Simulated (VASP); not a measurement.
# Al2Pd (Fm-3m) in VASP: a series of runs

The runs below take Al2Pd through single point, with LDA.

Program: VASP 6.6.1. These are calculated values, not measurements. Logs are shortened: lines on timing, memory, paths and dates and some standing lists are left out, and cuts for length are marked.

## (1) The cell of the first run

It takes space group Fm-3m (No. 225, cubic). Conventional cell: a = 5.977 Å, b = 5.977 Å, c = 5.977 Å, α = 90.00°, β = 90.00°, γ = 90.00°. Within 3.4 Å of Pd (site symmetry m-3m) lie 8 Al at 2.59 Å. Al (site symmetry -43m) has 4 Pd at 2.59 Å and 6 Al at 2.99 Å within 3.4 Å.

## (2) Single point, LDA (volume scaled by 1.04)

Contents of INCAR:

```
SYSTEM = Al2Pd
PREC     = Accurate       ! precision mode
ENCUT    = 500            ! plane-wave cutoff, eV
EDIFF    = 1E-6           ! SCF threshold, eV
ISMEAR   = -1             ! smearing method
SIGMA    = 0.05           ! smearing width, eV
LREAL    = .False.        ! projectors in reciprocal space
LASPH    = .True.         ! aspherical terms in the spheres
NELM     = 120            ! most SCF steps
ALGO     = Normal         ! electronic algorithm
ISIF     = 2              ! what is computed and relaxed
LWAVE    = .False.        ! write WAVECAR
LCHARG   = .False.        ! write CHGCAR
GGA      = CA             ! functional
NBANDS   = 15             ! bands
GGA_COMPAT= .False.
```

Contents of KPOINTS:

```
regular mesh
0
Gamma
  8 8 8
  0 0 0
```

Contents of POSCAR:

```
Al2Pd
1.0
    0.0000000000      2.9883496973      2.9883496973
    2.9883496973      0.0000000000      2.9883496973
    2.9883496973      2.9883496973      0.0000000000
Pd Al
1 2
Direct
    0.0000000000      0.0000000000      0.0000000000
    0.7500000000      0.7500000000      0.7500000000
    0.2500000000      0.2500000000      0.2500000000
```

Potentials or basis: VASP PAW LDA potentials, release 64 (Pd, Al).

The run is started by

```sh
$ cat potpaw_LDA.64/Pd/POTCAR potpaw_LDA.64/Al/POTCAR > POTCAR
$ mpirun -np 1 vasp_std > vasp.out
```

OUTCAR:

```text
SYSTEM = Al2Pd
   PREC = Accurate
   ENCUT = 500
   EDIFF = 1E-6
   ISMEAR = -1
   LREAL = .False.
   LASPH = .True.
   NELM = 120
   ISIF = 2
   GGA = CA

 ion  position               nearest neighbor table
   1  0.000  0.000  0.000-   2 2.59   2 2.59   2 2.59   2 2.59   3 2.59   3 2.59   3 2.59   3 2.59

   2  0.750  0.750  0.750-   1 2.59   1 2.59   1 2.59   1 2.59   3 2.99   3 2.99   3 2.99   3 2.99
                             3 2.99   3 2.99
   3  0.250  0.250  0.250-   1 2.59   1 2.59   1 2.59   1 2.59   2 2.99   2 2.99   2 2.99   2 2.99
                             2 2.99   2 2.99

  LATTYP: Found a face centered cubic cell.
 ALAT       =     5.9766993946

  Lattice vectors:

 A1 = (   0.0000000000,   2.9883496973,   2.9883496973)
 A2 = (   2.9883496973,   0.0000000000,   2.9883496973)
 A3 = (   2.9883496973,   2.9883496973,   0.0000000000)

Analysis of symmetry for initial positions (statically):
=====================================================================
 Subroutine PRICEL returns:
 Original cell was already a primitive cell.

 Routine SETGRP: Setting up the symmetry group for a
 face centered cubic supercell.

 Subroutine GETGRP returns: Found 48 space group operations
[... 9 lines left out ...]

 Routine SETGRP: Setting up the symmetry group for a
 face centered cubic supercell.

 Subroutine GETGRP returns: Found 48 space group operations
[... 11 lines left out ...]
                                     Primitive cell

  volume of cell :      53.3733

  direct lattice vectors                    reciprocal lattice vectors
     0.000000000  2.988349697  2.988349697    -0.167316429  0.167316429  0.167316429
     2.988349697  0.000000000  2.988349697     0.167316429 -0.167316429  0.167316429
     2.988349697  2.988349697  0.000000000     0.167316429  0.167316429 -0.167316429

  length of vectors
     4.226164671  4.226164671  4.226164671     0.289800556  0.289800556  0.289800556

  position of ions in fractional coordinates (direct lattice)
     0.000000000  0.000000000  0.000000000
     0.750000000  0.750000000  0.750000000
     0.250000000  0.250000000  0.250000000

  ion indices of the primitive-cell ions
   primitive index   ion index
                 1           1
                 2           2
                 3           3

----------------------------------------------------------------------------------------

 KPOINTS: regular mesh

Automatic generation of k-mesh.
 Grid dimensions read from file:
 generate k-points for:    8    8    8

 Generating k-lattice:

  Cartesian coordinates                     Fractional coordinates (reciprocal lattice)
    -0.020914554  0.020914554  0.020914554     0.125000000  0.000000000  0.000000000
     0.020914554 -0.020914554  0.020914554     0.000000000  0.125000000  0.000000000
     0.020914554  0.020914554 -0.020914554     0.000000000  0.000000000  0.125000000

  Length of vectors
     0.036225069  0.036225069  0.036225069

  Shift w.r.t. Gamma in fractional coordinates (k-lattice)
     0.000000000  0.000000000  0.000000000

 Subroutine IBZKPT returns following result:
 ===========================================

 Found     29 irreducible k-points:

 Following reciprocal coordinates:
            Coordinates               Weight
  0.000000  0.000000  0.000000      1.000000
  0.125000  0.000000  0.000000      8.000000
  0.250000  0.000000  0.000000      8.000000
  0.375000  0.000000  0.000000      8.000000
  0.500000  0.000000  0.000000      4.000000
  0.125000  0.125000  0.000000      6.000000
[... 16 lines left out ...]
  0.500000  0.250000  0.125000     48.000000
 -0.375000  0.250000  0.125000     24.000000
 [... further k-points ...]
   k-points           NKPTS =     29   k-points in BZ     NKDIM =     29   number of bands    NBANDS=     15
   number of dos      NEDOS =    301   number of ions     NIONS =      3
   total plane-waves  NPLWV =  32768
   dimension x,y,z NGX =    32 NGY =   32 NGZ =   32
   dimension x,y,z NGXF=    64 NGYF=   64 NGZF=   64
   ions per type =               1   2
   NGX,Y,Z   is equivalent  to a cutoff of  12.59, 12.59, 12.59 a.u.
   NGXF,Y,Z  is equivalent  to a cutoff of  25.18, 25.18, 25.18 a.u.
 SYSTEM =  Al2Pd
   PREC   = accura    normal or accurate (medium, high low for compatibility)
   ISTART =      0    job   : 0-new  1-cont  2-samecut
   ICHARG =      2    charge: 1-file 2-atom 10-const
   ISPIN  =      1    spin polarized calculation?
   LNONCOLLINEAR =      F non collinear calculations
   LSORBIT =      F    spin-orbit coupling
   LASPH  =      T    aspherical Exc in radial PAW
   ENCUT  =  500.0 eV  36.75 Ry    6.06 a.u.   7.71  7.71  7.71*2*pi/ulx,y,z
   NELM   =    120;   NELMIN=  2; NELMDL= -5     # of ELM steps
   EDIFF  = 0.1E-05   stopping-criterion for ELM
   LREAL  =      F    real-space projection
[... 7 lines left out ...]
   TEBEG  =    0.0;   TEEND  =   0.0 temperature during run
   PSTRESS=    0.0 pullay stress
   NELECT =      16.0000    total number of electrons
   NUPDOWN=      -1.0000    fix difference up-down
   EMIN   =  10.00;   EMAX   =-10.00  energy-range for DOS
   EFERMI =   0.00;   METHOD = LEGACY
   ISMEAR =    -1;   SIGMA  =   0.05  broadening in eV -4-tet -1-fermi 0-gaus
   EFERMI_NEDOS =   21; number of points for ismear=-14 and -15
   IALGO  =     38    algorithm
   IMIX   =      4    mixing-type and parameters
     AMIX     =   0.40;   BMIX     =  1.00
     AMIX_MAG =   1.60;   BMIX_MAG =  1.00
  volume/ion in A,a.u.               =      17.79       120.06
  Fermi-wavevector in a.u.,A,eV,Ry     =   1.095654  2.070486 16.333217  1.200458
  Thomas-Fermi vector in A             =   2.231982
   LORBIT       =      0    0 simple, 1 ext, 2 COOP (PROOUT), +10 PAW based schemes
   GGA     = CA    functional components
   LHFCALC =     F    Hartree Fock is set to
   AEXX    =    0.0000 exact exchange contribution
   IVDW    =     0    specifies the selected vdW correction
   LEPSILON=     F    determine dielectric tensor
   LRPA    =     F    only Hartree local field effects (RPA)
 non-spin polarized calculation
  energy-cutoff  :      500.00
  volume of cell :       53.37
 maximum number of plane-waves:      1366
   NGX = 15   NGY = 15   NGZ = 15

 number of electron      15.9999996 magnetization

 Free energy of the ion-electron system (eV)
  ---------------------------------------------------
  ext. energy  EPLUGINS =         0.00000000
  ---------------------------------------------------
  free energy    TOTEN  =       -16.74196071 eV

  energy without entropy =      -16.72996098  energy(sigma->0) =      -16.73596084

 E-fermi :   7.0255     XC(G=0): -10.6533

 val. band max:        7.0207149442   @ k =   0.2500   0.1250   0.0000
 cond. band min:       7.0666771234   @ k =  -0.3750   0.2500   0.1250
 fundamental gap:      0.0459621793
 Fermi energy:         7.0254670936

 k-point     1 :       0.0000    0.0000    0.0000
  band No.  band energies     occupation
      1      -2.2996      2.00000
      2       2.3741      2.00000
      3       2.3741      2.00000
      4       2.3741      2.00000
      5       3.4614      2.00000
      6       3.4614      2.00000
      7       9.7394      0.00000
      8      11.0203      0.00000
      9      11.0203      0.00000
     10      11.0203      0.00000
     11      11.3832      0.00000
     12      11.3832      0.00000
     13      11.3832      0.00000
     14      13.3455      0.00000
     15      13.3455      0.00000

 k-point     2 :       0.1250    0.0000    0.0000
  band No.  band energies     occupation
      1      -2.0989      2.00000
      2       2.2612      2.00000
      3       2.4307      2.00000
      4       2.4307      2.00000
      5       3.4455      2.00000
      6       3.4455      2.00000
      7       8.5260      0.00000
      8      10.1627      0.00000
      9      10.1627      0.00000
     10      10.1869      0.00000
     11      12.2811      0.00000
     12      12.2811      0.00000
     13      12.8692      0.00000
     14      12.8692      0.00000
     15      12.9471      0.00000

 k-point     3 :       0.2500    0.0000    0.0000
  band No.  band energies     occupation
      1      -1.5164      2.00000
      2       1.9787      2.00000
      3       2.5506      2.00000
      4       2.5506      2.00000
      5       3.4467      2.00000
      6       3.4467      2.00000
      7       6.2557      2.00000
      8       9.2470      0.00000
      9       9.2470      0.00000
     10      10.5696      0.00000
     11      11.8566      0.00000
     12      11.8566      0.00000
     13      12.3596      0.00000
     14      13.9726      0.00000
     15      13.9726      0.00000

 k-point     4 :       0.3750    0.0000    0.0000
  band No.  band energies     occupation
      1      -0.6453      2.00000
      2       1.5795      2.00000
      3       2.6273      2.00000
      4       2.6273      2.00000
      5       3.5330      2.00000
      6       3.5330      2.00000
      7       4.4755      2.00000
      8       8.5179      0.00000
      9       8.5179      0.00000
     10      10.7826      0.00000
     11      11.4276      0.00000
     12      11.4276      0.00000
     13      12.0588      0.00000
     14      15.6062      0.00000
     15      15.6062      0.00000
[... 307 lines left out ...]
 k-point    22 :       0.3750    0.2500    0.1250
  band No.  band energies     occupation
      1      -1.0006      2.00000
      2       1.8103      2.00000
      3       2.6167      2.00000
      4       2.7481      2.00000
      5       3.2118      2.00000
      6       3.6215      2.00000
      7       6.2237      2.00000
      8       6.5996      1.99960
      9       8.3574      0.00000
     10      10.3558      0.00000
     11      11.4477      0.00000
     12      12.6396      0.00000
     13      13.3425      0.00000
     14      14.8494      0.00000
     15      15.3825      0.00000

 k-point    23 :       0.5000    0.2500    0.1250
  band No.  band energies     occupation
      1      -0.1431      2.00000
      2       1.5654      2.00000
      3       2.5619      2.00000
      4       2.8813      2.00000
      5       3.3516      2.00000
      6       3.6288      2.00000
      7       4.5861      2.00000
      8       6.1350      2.00000
      9       7.4896      0.00019
     10      10.5713      0.00000
     11      11.5932      0.00000
     12      13.0941      0.00000
     13      13.8837      0.00000
     14      14.8151      0.00000
     15      16.4178      0.00000

 k-point    24 :      -0.3750    0.2500    0.1250
  band No.  band energies     occupation
      1       0.5230      2.00000
      2       1.2869      2.00000
      3       2.5190      2.00000
      4       2.9037      2.00000
      5       3.3954      2.00000
      6       3.7099      2.00000
      7       3.8023      2.00000
      8       6.0972      2.00000
      9       7.0667      0.60975
     10      10.5162      0.00000
     11      11.5524      0.00000
     12      14.0188      0.00000
     13      14.1993      0.00000
     14      15.0955      0.00000
     15      15.2598      0.00000

 [... further k-points ...]

------------------------ aborting loop because EDIFF is reached ----------------------------------------

  FORCE on cell =-STRESS in cart. coord.  units (eV):
  Direction    XX          YY          ZZ          XY          YZ          ZX
  --------------------------------------------------------------------------------------
  -------------------------------------------------------------------------------------
  Total       -2.4455344     -2.4455344     -2.4455344      0.0000000      0.0000000      0.0000000
  in kB      -73.4108256    -73.4108256    -73.4108256      0.0000000      0.0000000      0.0000000
  external PRESSURE =     -73.4108256 kB  Pullay stress =       0.0000000 kB

 VOLUME and BASIS-vectors are now :
 -----------------------------------------------------------------------------
  energy-cutoff  :      500.00
  volume of cell :       53.37
      direct lattice vectors                 reciprocal lattice vectors
     0.000000000  2.988349697  2.988349697    -0.167316429  0.167316429  0.167316429
     2.988349697  0.000000000  2.988349697     0.167316429 -0.167316429  0.167316429
     2.988349697  2.988349697  0.000000000     0.167316429  0.167316429 -0.167316429

 POSITION                                       TOTAL-FORCE (eV/Angst)
 -----------------------------------------------------------------------------------
      0.00000      0.00000      0.00000         0.000000      0.000000     -0.000000
      4.48252      4.48252      4.48252        -0.000000     -0.000000     -0.000000
      1.49417      1.49417      1.49417         0.000000      0.000000      0.000000
 -----------------------------------------------------------------------------------
    total drift:                                0.000000     -0.000000      0.000000

  FREE ENERGIE OF THE ION-ELECTRON SYSTEM (eV)
  ---------------------------------------------------
  free  energy   TOTEN  =       -16.7419607055 eV

  energy  without entropy=      -16.7299609791  energy(sigma->0) =      -16.73596084
```

It took 7.5 s on 1 thread of Intel Xeon 6975P-C (Granite Rapids), shared host; peak memory 0.15 GiB.

Results:

```
Free energy            : -16.7420 eV
Pressure               : -7.3 GPa
Band gap on the k mesh : zero (band 8 reaches 11.02 eV, above the bottom of band 9 at 5.66 eV)
```

## (3) Single point, LDA (volume scaled by 1.06)

Contents of INCAR:

```
SYSTEM = Al2Pd
ALGO = Normal
EDIFF = 1E-6
ENCUT = 500
GGA_COMPAT = .False.
ISIF = 2
ISMEAR = -1
LASPH = .True.
LCHARG = .False.
LREAL = .False.
LWAVE = .False.
NBANDS = 15
NELM = 120
PREC = Accurate
SIGMA = 0.05
```

Contents of KPOINTS:

```
k-points
0
Gamma
  8 8 8
  0 0 0
```

Contents of POSCAR:

```
Al2Pd
1.0
    0.0000000000      3.0073842850      3.0073842850
    3.0073842850      0.0000000000      3.0073842850
    3.0073842850      3.0073842850      0.0000000000
Pd Al
1 2
Direct
    0.0000000000      0.0000000000      0.0000000000
    0.7500000000      0.7500000000      0.7500000000
    0.2500000000      0.2500000000      0.2500000000
```

Potentials or basis: VASP PAW LDA potentials, release 64 (Pd, Al).

The run is started by

```sh
$ cat potpaw_LDA.64/Pd/POTCAR potpaw_LDA.64/Al/POTCAR > POTCAR
$ mpirun -np 1 vasp_std > vasp.out
```

Run time: 6.6 s. Hardware: 1 thread of Intel Xeon 6975P-C (Granite Rapids), shared host; peak memory 0.16 GiB.

The run converged. Its results:

* Free energy: -16.6896 eV
* Pressure: -9.0 GPa
* Band gap on the k mesh: zero (band 8 reaches 10.80 eV, above the bottom of band 9 at 5.48 eV)

Levels at points of the mesh, in eV from the Fermi level:
| k point | band 5 | band 6 | band 7 | band 8 | band 9 | band 10 | band 11 | band 12 |
| --- | --- | --- | --- | --- | --- | --- | --- | --- |
| (0.00, 0.00, 0.00) | -3.49 | -3.49 | 2.57 | 3.98 | 3.98 | 3.98 | 4.27 | 4.27 |
| (0.50, 0.00, 0.00) | -3.35 | -3.35 | -3.21 | 1.20 | 1.20 | 3.71 | 4.21 | 4.21 |
| (0.50, 0.50, 0.00) | -3.61 | -3.16 | -2.67 | -1.33 | -1.33 | 1.81 | 3.11 | 8.30 |
